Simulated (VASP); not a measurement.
Wanted: the native input for a VASP 6.6.1 run.

```yaml
Task: single point
Functional: r2SCAN
Potentials_or_basis: VASP PAW PBE potentials, release 64 (Ta_pv, O)
Cutoff: 520 eV
k_mesh: 8 × 8 × 4
Occupations: gaussian, width 0.05 eV
Spin: no spin polarisation
Dipole_correction: no
Further_INCAR_settings: ALGO = Normal; EDIFF = 1e-07; NBANDS = 35
```

Crystal: Ta2O5.

```
CELL_PARAMETERS angstrom
3.66565 0.00000 -0.27492
0.00000 3.85735 0.00000
-0.48421 0.00000 6.45619
ATOMIC_POSITIONS crystal
Ta 0.50000 0.00000 0.50000
Ta 0.00000 0.00000 0.00000
O 0.50000 0.50000 0.50000
O 0.00000 0.00000 0.67967
O 0.00000 0.50000 0.00000
O 0.50000 0.00000 0.00000
O 0.00000 0.00000 0.32033
```

This cell differs from its parent crystal: strain -0.1500 x Voigt [0, 0, 0, 0, 1, 0].

These files were run (other wordings do the same):

POSCAR

```
Ta2O5
1.0
    3.6656528721      0.0000000000     -0.2749239654
    0.0000000000      3.8573466781      0.0000000000
   -0.4842140798      0.0000000000      6.4561877307
Ta O
2 5
Direct
    0.5000000000      0.0000000000      0.5000000000
    0.0000000000      0.0000000000      0.0000000000
    0.5000000000      0.5000000000      0.5000000000
    0.0000000000      0.0000000000      0.6796671575
    0.0000000000      0.5000000000      0.0000000000
    0.5000000000      0.0000000000      0.0000000000
    0.0000000000      0.0000000000      0.3203328425
```

INCAR.step1

```
  PREC = Accurate
  ENCUT = 520
  ISMEAR = 0
  SIGMA = 0.05
  LREAL = F
  LASPH = T
  NELM = 100
  NBANDS = 35
  GGA = PE
  ALGO = Normal
  EDIFF = 1E-4
  LWAVE = T
  LCHARG = F
```

INCAR.step2

```
  PREC = Accurate
  ENCUT = 520
  EDIFF = 1E-7
  ISMEAR = 0
  SIGMA = 0.05
  LREAL = F
  LASPH = T
  NELM = 100
  ALGO = Normal
  ISIF = 2
  LWAVE = F
  LCHARG = T
  METAGGA = R2SCAN
  LMIXTAU = T
  LELF = T
  LVHAR = T
  NBANDS = 35
  ISTART = 1
```

KPOINTS

```
regular mesh
0
Gamma
  8 8 4
```

Potentials or basis: VASP PAW PBE potentials, release 64 (Ta_pv, O).

Command:

```bash
$ cat potpaw_PBE.64/Ta_pv/POTCAR potpaw_PBE.64/O/POTCAR > POTCAR
$ cp INCAR.step1 INCAR
$ mpirun -np 1 vasp_std > vasp.out
$ cp INCAR.step2 INCAR
$ mpirun -np 1 vasp_std > vasp.out
```

Results of the run:

```yaml
Pressure: 4.0 GPa
Largest_force: 0.485 eV/Å
Band_gap_on_the_k_mesh: 0.39 eV (least direct gap 1.16 eV)
```

Caveat: the cell differs from its parent crystal (strain -0.1500 x Voigt [0, 0, 0, 0, 1, 0]); the cell stands under pressure; the PAW data sets were made with another functional, which shifts forces and pressure a little; spin-orbit coupling is left out, which moves the levels of the heavy elements.

It took 14 min on 1 thread of Intel(R) Xeon(R) Platinum 8259CL CPU @ 2.50GHz (Skylake/Cascade Lake) (shared host), peak memory 0.35 GiB.
